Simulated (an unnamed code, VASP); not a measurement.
## In32O49 (start site: O_i (6-fold void)): VASP beside the unnamed code

Aim: how closely do two programs agree when they are given the same cell, functional and k mesh? The cell is taken from a series of runs on this material, whose earlier steps may have relaxed, scaled, displaced or heated it; both programs get it as it stands.

Calculated with the unnamed code; plane waves, with VASP 6.6.1 beside it; r2SCAN.

### Step 1. Set-up

The cell holds 81 atoms: 32 In and 49 O. Its edges and angles: a = 11.607 Å, b = 11.607 Å, c = 11.607 Å, α = 56.7°, β = 56.7°, γ = 56.7°. It derives from In2O3 (In2O3 (R-3c)). Nearest the centre at fractional (0.267, 0.221, 0.262): O81 at 0.96 Å, In1 at 1.87 Å, In3 at 2.01 Å, O34 at 2.33 Å, O36 at 2.44 Å, O37 at 2.48 Å, O33 at 2.55 Å, O38 at 2.64 Å. The cell carries charge −2.

Coordinates:

```xyz
81
Lattice="5.5087 3.1804 9.7090 -5.5087 3.1804 9.7090 0.0000 -6.3609 9.7090" Properties=species:S:1:pos:R:3 pbc="T T T"
In    0.0735   -0.0907    9.1395
In   -0.0021    0.0000   12.3989
In    0.0235   -0.1053    5.2833
In   -0.0016    0.0356    2.1143
In    0.0222   -3.1958   14.2401
In    0.0022   -3.1634   17.3361
In   -0.0018   -3.1805   10.0541
In    0.0232   -3.0390    6.8851
In   -2.7856    1.5453   14.1647
In   -2.7855    1.6709   17.4219
In   -2.7103    1.5801   10.0617
In   -2.7629    1.6063    6.9389
In   -2.7616   -1.5783   19.0858
In   -2.7615   -1.5665   22.2091
In   -2.7547   -1.5815   14.8369
In   -2.7102   -1.6084   11.6711
In    2.6815    1.6113   14.2348
In    2.6812    1.6045   17.3511
In    2.7987    1.6440   10.2068
In    2.7541    1.6173    7.0406
In    2.7631   -1.5479   19.0641
In    2.7631   -1.5972   22.2313
In    2.7457   -1.5710   14.9378
In    2.7982   -1.5446   11.8151
In   -0.0020    3.2162   19.1872
In    0.0731    3.3067   22.4463
In   -0.0756    3.1986   14.9295
In   -0.0036    3.2001   11.8078
In    0.0021    0.0187   23.9587
In    0.0225    0.0512   27.0548
In   -0.0035    0.0163   19.7784
In   -0.0756    0.0175   16.6567
O    -1.9979   -0.1695    6.0699
O     0.8374    1.7942    6.0797
O    -4.8003    0.9852   14.7269
O     2.1626    0.3031    8.7330
O    -1.0968    1.5856    8.4777
O    -1.0865   -1.8610    8.7408
O    -1.9190   -3.4076   10.9794
O     0.8850   -1.4078   10.8607
O     1.1207   -4.7529   10.9384
O     1.9613   -2.9765   13.3616
O    -1.0443   -1.6242   13.3229
O    -0.8126   -4.9413   13.4045
O    -4.6234    1.4434   11.0165
O    -1.9355    3.3734   10.9330
O    -1.5615    0.0011   10.8508
O    -0.8360    1.7643   13.3573
O    -3.8730    3.2212   13.3748
O    -3.3470   -0.2674   13.1448
O    -4.6717   -1.7581   15.7973
O    -2.0321    0.2084   15.7997
O    -1.6510   -3.1524   15.7860
O    -0.8407   -1.4043   18.2109
O    -3.8731   -0.0049   18.2113
O    -3.5470   -3.3487   18.2239
O     0.8278    1.4622   10.9625
O     3.5897    3.4433   10.8980
O     3.9475    0.0342   11.0265
O     4.4223    1.8964   13.1361
O     1.5781    3.2224   13.3830
O     1.9059   -0.1717   13.3629
O     0.7946   -1.7263   15.7927
O     3.5106    0.2049   15.8071
O     3.8578   -3.1730   15.8000
O     4.6961   -1.3841   18.1821
O     1.5781   -0.0067   18.2030
O     1.9239   -3.2977   18.2249
O    -2.0320    3.0079   15.7867
O     0.7948    4.9425   15.7931
O     1.0400    1.6080   15.7930
O     1.9058    3.3879   18.2228
O    -1.0440    4.8408   18.2636
O    -0.8358    1.4519   18.2287
O    -1.9355   -0.1574   20.6526
O     0.8279    1.7541   20.6236
O     1.1110   -1.5723   20.6475
O     1.9242    0.1528   23.0705
O    -1.0968    1.6303   23.1082
O    -0.8405   -1.7405   23.0838
O     0.7087   -0.9486    7.1508
```

### Step 2. VASP: single point, r2SCAN

With cell and atoms fixed, the geometry can't cause a difference; cores, projectors, grids and the points listed under the comparison can.

Lines of VASP's logs that name or quote its potential files are left out.

INCAR reads:

```
SYSTEM = In32O49
PREC = Accurate
ENCUT = 580
EDIFF = 1E-06
NELM = 120
ISMEAR = -1
SIGMA = 0.01
LREAL = Auto
ALGO = Normal
METAGGA = R2SCAN
LASPH = .TRUE.
NELECT = 712
NBANDS = 412
LORBIT = 11
LWAVE = .FALSE.
LCHARG = .FALSE.
ISIF = 2
ISYM = 0
GGA_COMPAT = .FALSE.
EFERMI = MIDGAP
LMIXTAU = .TRUE.
```

POSCAR reads:

```
In32O49
1.0
    5.5086956413      3.1804469446      9.7089924256
   -5.5086956413      3.1804469446      9.7089924256
    0.0000000000     -6.3608937895      9.7089924583
In O
32 49
Direct
    0.3156963488      0.3023622053      0.3232812651
    0.4254889538      0.4258777699      0.4256860555
    0.1780068708      0.1737337677      0.1924205124
    0.0743078193      0.0745995258      0.0688607038
    0.3234415955      0.3194083181      0.8238395180
    0.4296139150      0.4292199588      0.9267366854
    0.1783504284      0.1786728094      0.6785214453
    0.0792371947      0.0750177463      0.5548920381
    0.3144477889      0.8201253568      0.3243512987
    0.4328649803      0.9385277115      0.4230115742
    0.1822429426      0.6742428853      0.1798388601
    0.0716241091      0.5731828946      0.0698824673
    0.3218975922      0.8232093215      0.8206776272
    0.4297582166      0.9310490208      0.9266712641
    0.1764800475      0.6765445285      0.6751377057
    0.0704160428      0.5624093730      0.5692648486
    0.8165441152      0.3297625872      0.3198424230
    0.9231528002      0.4364273931      0.4275399969
    0.6906061979      0.1825484729      0.1781154642
    0.5764479101      0.0764971100      0.0722182584
    0.8242017727      0.3226039493      0.8167415751
    0.9303549143      0.4287585142      0.9306507585
    0.6797401108      0.1813106065      0.6775030820
    0.5786776676      0.0707186032      0.5675297488
    0.8271016067      0.8274677191      0.3216589423
    0.9505540015      0.9372903860      0.4240676631
    0.6733229234      0.6870467718      0.1773273179
    0.5727571788      0.5734097527      0.0699997196
    0.8237280888      0.8233469295      0.8206025529
    0.9335875341      0.9294978607      0.9234863382
    0.6795784285      0.6802125052      0.6773270206
    0.5659148975      0.5796449100      0.5700339322
    0.0181682246      0.3808512573      0.2261592684
    0.3787622273      0.2267456169      0.0206806511
    0.1215322751      0.9929433307      0.4023522690
    0.5119927656      0.1194216522      0.2680604646
    0.2746013135      0.4737009825      0.1248760900
    0.1039567436      0.3011823730      0.4951348733
    0.0242014323      0.3725602182      0.7340849043
    0.3794250798      0.2187710969      0.5204220683
    0.2281934878      0.0247541276      0.8736817247
    0.4807772303      0.1247416479      0.7706946295
    0.2775047004      0.4670840379      0.6276320397
    0.1275167016      0.2750248032      0.9780880543
    0.0342222230      0.8735062771      0.2269395543
    0.3764627967      0.7278074528      0.0217995843
    0.2308659182      0.5143200010      0.3724124982
    0.4751648394      0.6269244986      0.2736793359
    0.2764566838      0.9795246557      0.1215829990
    0.1334897770      0.7410736945      0.4793160361
    0.0261998003      0.8742636766      0.7266165858
    0.3689135564      0.7378106039      0.5206064895
    0.2269216378      0.5266286784      0.8723664898
    0.4753296282      0.6279417055      0.7724013879
    0.2734404333      0.9765241897      0.6257484662
    0.1282403717      0.7721341228      0.9766401602
    0.5281232463      0.3778586578      0.2231229990
    0.8804148312      0.2287708400      0.0132742789
    0.7386577748      0.0220613934      0.3749803115
    0.9517679113      0.1489799398      0.2522333465
    0.7715782482      0.4850962644      0.1217408592
    0.6227692485      0.2767909507      0.4767799662
    0.5238602804      0.3796114489      0.7231328607
    0.8720756181      0.2347892917      0.5212188900
    0.7263302230      0.0260220196      0.8750013731
    0.9779491478      0.1254530947      0.7693020871
    0.7678470828      0.4813639236      0.6256531666
    0.6275168855      0.2782670556      0.9713320994
    0.5151789237      0.8840569515      0.2267517078
    0.8733589590      0.7290825688      0.0242026641
    0.7208695767      0.5320835358      0.3736823089
    0.9761541092      0.6301928569      0.2705573523
    0.7859540668      0.9754696928      0.1196810111
    0.6260551702      0.7777862948      0.4736687560
    0.5251329819      0.8764797258      0.7255487597
    0.8751304537      0.7248338930      0.5242126178
    0.7273257945      0.5256489211      0.8736670415
    0.9747233261      0.6254293676      0.7760482528
    0.7792390663      0.9783480473      0.6224923723
    0.6250291782      0.7775984783      0.9749414173
    0.2601131077      0.1314708264      0.3449289893
```

KPOINTS reads:

```
Points of the shifted mesh
8
Reciprocal
 0.2500000000  0.2500000000  0.2500000000 1
 0.2500000000  0.2500000000  0.7500000000 1
 0.2500000000  0.7500000000  0.2500000000 1
 0.2500000000  0.7500000000  0.7500000000 1
 0.7500000000  0.2500000000  0.2500000000 1
 0.7500000000  0.2500000000  0.7500000000 1
 0.7500000000  0.7500000000  0.2500000000 1
 0.7500000000  0.7500000000  0.7500000000 1
```

The projector-augmented-wave data sets are In_d and O (PBE family, release 64).

Command:

```
> export OMP_NUM_THREADS=3
> mpirun -np 1 vasp_std
```

Numbers of over 12 decimals in the logs are rounded to 6 here.

Output:

```text
[banner, memory and clock lines left out]
running    1 mpi-ranks, on    1 nodes
[...]
Offloading initialized ...    1 GPUs detected
[...]
|                                                                             |
|               ----> ADVICE to this user running VASP <----                  |
|                                                                             |
|     You enforced a specific xc type in the INCAR file but a different       |
|     [... a line on the potential file left out ...]
|     I HOPE YOU KNOW WHAT YOU ARE DOING!                                     |
|                                                                             |

 LDA part: xc-table for (None), standard interpolation
 POSCAR, INCAR and KPOINTS ok, starting setup
[...]
entering main loop
       N       E                     dE             d eps       ncg     rms          rms(c)
DAV:   1     0.140743333957E+05    0.14074E+05   -0.31147E+05  6600   0.274E+03
DAV:   2     0.300589335839E+04   -0.11068E+05   -0.10723E+05  6592   0.851E+02
DAV:   3    -0.687279878117E+03   -0.36932E+04   -0.34905E+04  6608   0.388E+02
DAV:   4    -0.137245999917E+04   -0.68518E+03   -0.66879E+03  8984   0.161E+02
DAV:   5    -0.140505609289E+04   -0.32596E+02   -0.32203E+02  9064   0.391E+01BRMIX: very serious problems
 the old and the new charge density differ
 old charge density:   710.00000 new  712.00000
    0.722E+01
DAV:   6    -0.113924867858E+04    0.26581E+03   -0.25628E+02  9400   0.847E+01    0.497E+01
DAV:   7    -0.114494774410E+04   -0.56991E+01   -0.47764E+01  7632   0.137E+01    0.171E+01
DAV:   8    -0.114574502044E+04   -0.79728E+00   -0.34149E+00  9248   0.786E+00    0.677E+00
DAV:   9    -0.114595323054E+04   -0.20821E+00   -0.12219E+00 10200   0.327E+00    0.314E+00
[...]
DAV:  19    -0.114597186979E+04   -0.25060E-05   -0.33561E-06  5208   0.122E-02    0.166E-02
DAV:  20    -0.114597187254E+04   -0.27566E-05   -0.38113E-06  5456   0.683E-03    0.114E-02
DAV:  21    -0.114597187174E+04    0.79942E-06   -0.87217E-07  3632   0.536E-03
   1 F= -.11459719E+04 E0= -.11459719E+04  d E =0.000000E+00
```

Hardware: 1 × NVIDIA H100 80GB HBM3 (shared with other runs) with 1 MPI rank × 3 threads of AMD EPYC 7R13 (Zen 3), shared host.

Parts of OUTCAR (step 2):

```text
  FREE ENERGIE OF THE ION-ELECTRON SYSTEM (eV)
  ---------------------------------------------------
  free  energy   TOTEN  =     -1145.9718717444 eV

  energy  without entropy=    -1145.9718717444  energy(sigma->0) =    -1145.97187174
```

The run ends at a pressure of 5.13 GPa, with forces up to 0.048 eV/Å.

### Step 3. The unnamed code: single point, r2SCAN

The unnamed code runs on its PAW soft_1 files.

The same cell, functional, mesh and smearing now go to the unnamed code.

input.yaml reads:

```yaml
crystal:
  checkpoint: "../qm2.relax.run"
  host: checkpoint
total_charge: -2
basis:
  ecutwfc: 500
  xc_grid: 2
hamiltonian:
  xc: r2scan
  pseudopotentials: { kind: paw, paw: { folder: soft_1 } }
kpoints:
  mp_grid: { grid: [2, 2, 2], shift: [0.5, 0.5, 0.5] }
scf:
  occupations: { method: fermi_dirac, width: 0.01 }
  max_iter: 80
output:
  forces: true
  eigenvalues: true
  charged_corrections:
    epsilon: [5.22, 5.22, 4.98]
    static_epsilon: [12.14, 12.14, 15.15]
    defect_position: [0.266581, 0.22134, 0.262079]
  eigenstates: { localisation: true }
  populations: true
checkpoint:
  read: "../qm2.relax.run"
  write: "../qm2.point.run"
  compress: false
  write_wavefunctions: false
  write_every: 100000
```

Command:

```
> dft run input.yaml --threads 32 --pin off --max-ram 56524MiB --backend cuda --events-out ev --progress --plain --runs-dir out --max-vram 78GiB
```

Output:

```text
crystal.checkpoint: the structure is that of <dir>, a `relax` run, at its step 13: its result, under r2scan at a charge of -2 e; 81 atoms read, 0 with a starting moment; crystal.structure_sha256 for this input is
Engine: dft, aarch64-unknown-linux-gnu
Pseudopotentials: kind: paw
Pseudopotential: In, paw, valence charge 13, recommended cutoff 500 eV (meta_gga), soft_1/In.paw
Pseudopotential: O, paw, valence charge 6, recommended cutoff 500 eV (meta_gga), soft_1/O.paw
Functional definition: r2SCAN
  parameter k0 = 0.174
  parameter k1 = 0.065
  parameter a1 = 4.9479
  exchange = r2scan_x(k0 = k0, k1 = k1, a1 = a1)
  correlation = r2scan_c
[...]
Crystal: 81 atoms, lattice volume = 1020.616 Å³
Basis set: ecut = 500 eV, 25859 PW (Γ), exchange–correlation on 180×180×180 points (8 copies of the dense FFT grid, shifted against one another)
Bands: 437, of which v1, the nominal top of the filled ones, is band 356 counted from 1 (355 counted from 0)
Symmetry: 1 space group operations
Space group: P1 (ITA 1), of the structure as read, at distance tolerance 1.0e-4 Å
k-points: 4 of 8 (time reversal used)
Non-local potential: In, projectors of the file, l = 0: 2, l = 1: 2, l = 2: 2, l = 3: 1
Non-local potential: O, projectors of the file, l = 0: 2, l = 1: 2, l = 2: 1
PAW form: soft (Blöchl's): semilocal exchange-correlation on the pseudo side does not see the compensation charge
PAW frozen core: In, regenerated for the run's functional (the file was generated under x = pbe(κ = 0.804, μ = 0.219515), c = pbe(β = 0.066725))
PAW frozen core: O, regenerated for the run's functional (the file was generated under x = pbe(κ = 0.804, μ = 0.219515), c = pbe(β = 0.066725))
PAW one-centre angular grid: In, 590 points (default); XC on 160 Gauss nodes
PAW one-centre angular grid: O, 302 points (default); XC on 160 Gauss nodes
Initial density: read from a saved state, or passed on in memory by an earlier SCF of this step, an earlier step, the calling program or the single point that the run made first
Stability of the state it starts from, as read at its close in the unpolarized treatment: not read negative (Ritz values of 1 − χ₀K, real part plus size of imaginary part, from 1.0 to 1.1, by its mixing steps under no symmetry)
Initial wavefunctions: pseudopotential atomic-orbital guess — the wavefunctions supplied were not used: k-point sampling differs
[...]
Functional: x = r2scan, c = r2scan; τ floored in thin density (d = 2e-4 eV/Å³)
iter 1 solved again at ethr=6.48e-7 eV; its pass at ethr=3.10e-3 eV (dr2=4.62e-3 eV) is discarded
SCF iter   1: F=—  HF=-207436.838730 eV  |F-HF|=—  |Δ(HF+E_count)|=         —  Δρ=8.15e-4  dr2=4.11e-3  dr2_τ=2.35e-4  ethr=6.48e-7  ⟨swp⟩=5.2  Hψ=12000  notcnv=0
preconditioner: auto → Resta (q_TF=auto, 2.569 Å⁻¹)  ε∞=4.2  [insulator: Δε(μ)=1.358 eV  Ē_g=17.291 eV  σ=0.010 eV  W_gap=1.00  n_scr=294 (ndim 8)  ℏωp=31.0 eV  f_vac=0.018  D(μ)=0.00/eV (n_scr^D=0)  ε∞_Penn≈4.2]
SCF iter   2: F=—  HF=-207436.838559 eV  |F-HF|=—  |Δ(HF+E_count)|=   1.71e-4  Δρ=3.83e-4  dr2=4.85e-4  dr2_τ=9.15e-5  ethr=5.78e-7  ⟨swp⟩=2.0  Hψ=2329  notcnv=0
SCF iter   3: F=—  HF=-207436.837211 eV  |F-HF|=—  |Δ(HF+E_count)|=   1.35e-3  Δρ=1.60e-4  dr2=1.15e-4  dr2_τ=7.35e-6  ethr=6.82e-8  ⟨swp⟩=2.0  Hψ=2984  notcnv=0
SCF iter   4: F=—  HF=-207436.837201 eV  |F-HF|=—  |Δ(HF+E_count)|=   9.33e-6  Δρ=3.20e-5  dr2=8.41e-6  dr2_τ=1.16e-6  ethr=1.61e-8  ⟨swp⟩=2.0  Hψ=2984  notcnv=0
SCF iter   5: F=—  HF=-207436.840344 eV  |F-HF|=—  |Δ(HF+E_count)|=   3.14e-3  Δρ=1.23e-5  dr2=1.10e-6  dr2_τ=9.63e-8  ethr=1.18e-9  ⟨swp⟩=2.0  Hψ=2998  notcnv=0
SCF iter   6: F=—  HF=-207436.840345 eV  |F-HF|=—  |Δ(HF+E_count)|=   3.74e-7  Δρ=3.57e-6  dr2=1.16e-7  dr2_τ=1.05e-8  ethr=1.54e-10  ⟨swp⟩=2.0  Hψ=2983  notcnv=0
SCF iter   7: F=-207436.840345 eV  HF=-207436.840345 eV  |F-HF|=8.93e-9  |Δ(HF+E_count)|=   5.53e-9  Δρ=1.40e-6  dr2=1.71e-8  dr2_τ=1.96e-9  ethr=1.40e-11  ⟨swp⟩=5.0  Hψ=5351  notcnv=0
SCF 1 converged in 7 iterations: F = -207436.840345 eV  dr2 = 1.71e-8
  greatest PAW one-centre occupation: 0.990 electrons in one spin orbital (limit 2), on the In atom at site 3 (counted from 0), in its partial waves of l = 2
SCF converged after 7 iterations
[...]
--- Löwdin populations: 81 sites ---
  site symbol       q [e]
     0     In     11.7577
     1     In     11.7643
     2     In     11.7662
     3     In     11.7610
     4      O      6.7935
     5      O      6.7956
     6      O      6.7844
     7      O      6.7890
     8      O      6.7910
     9      O      6.7996
    10     In     11.7668
    11     In     11.7639
    12     In     11.7611
    13     In     11.7662
    14      O      6.7872
    15      O      6.7934
    16      O      6.7944
    17      O      6.7974
    18      O      6.7994
    19      O      6.7922
    20     In     11.7746
    21     In     11.7746
    22     In     11.7615
    23     In     11.7603
[...]
73     In     11.7591
    74      O      6.7972
    75      O      6.7980
    76      O      6.8007
    77      O      6.7995
    78      O      6.7910
    79      O      6.7953
    80      O      6.7845
  spilling = 0.003769 (of n_electrons = 712.000000)
```

Wall time 4.4 s (1 × NVIDIA GB200 (shared by up to 2 runs) with 32 threads of Arm Neoverse V2, shared host); peak memory 2.6 GiB.

### Step 4. Comparison

Known differences besides the potentials themselves: VASP keeps PBE cores, the unnamed code makes them for the functional; the cutoff is 500 eV in the unnamed code and 580 eV in VASP (PREC = Accurate, projectors in real space). Total energies have different zeros and are not compared.

Both answers:

| quantity | unnamed code | VASP | difference |
| --- | --- | --- | --- |
| gap on the k mesh (eV) | 1.349 | 1.335 | +0.014 |

The largest component of a force difference here is 28 meV/Å. A gap on the mesh is an upper bound, since the band edges may lie between its points. The cell carries a charge of -2 e against a uniform background, so its pressure also hangs on how the neutralising background is counted, and in a defect's cell a gap may be the spacing between its levels.

### Step 5. Outcome

| Property | Result |
| --- | --- |
| difference in gap on the k mesh (single point, r2SCAN) | 0.014 eV |
| r.m.s. force difference (single point, r2SCAN) | 10 meV/Å |

The r.m.s. force difference is 10 meV/Å (single point, r2SCAN), within the 12 meV/Å picked in this series as the mark of a large difference. How closely two codes agree says nothing of how well the functional describes the real material.

[Lines on the potential files, build, host, timing and source positions are cut from VASP's logs without a mark.]

[Logs are printed without paths, hosts, clocks, repeated set-up lines and the standing remarks that a program may print on its own settings, such as how far it seeks lower states.]

[Hosts, paths, dates, database ids (printed as entryN), source tags and the programs' standing remarks are cut or masked in the printed files.]

[VASP runs that did not converge can be left out without a line of their own.]
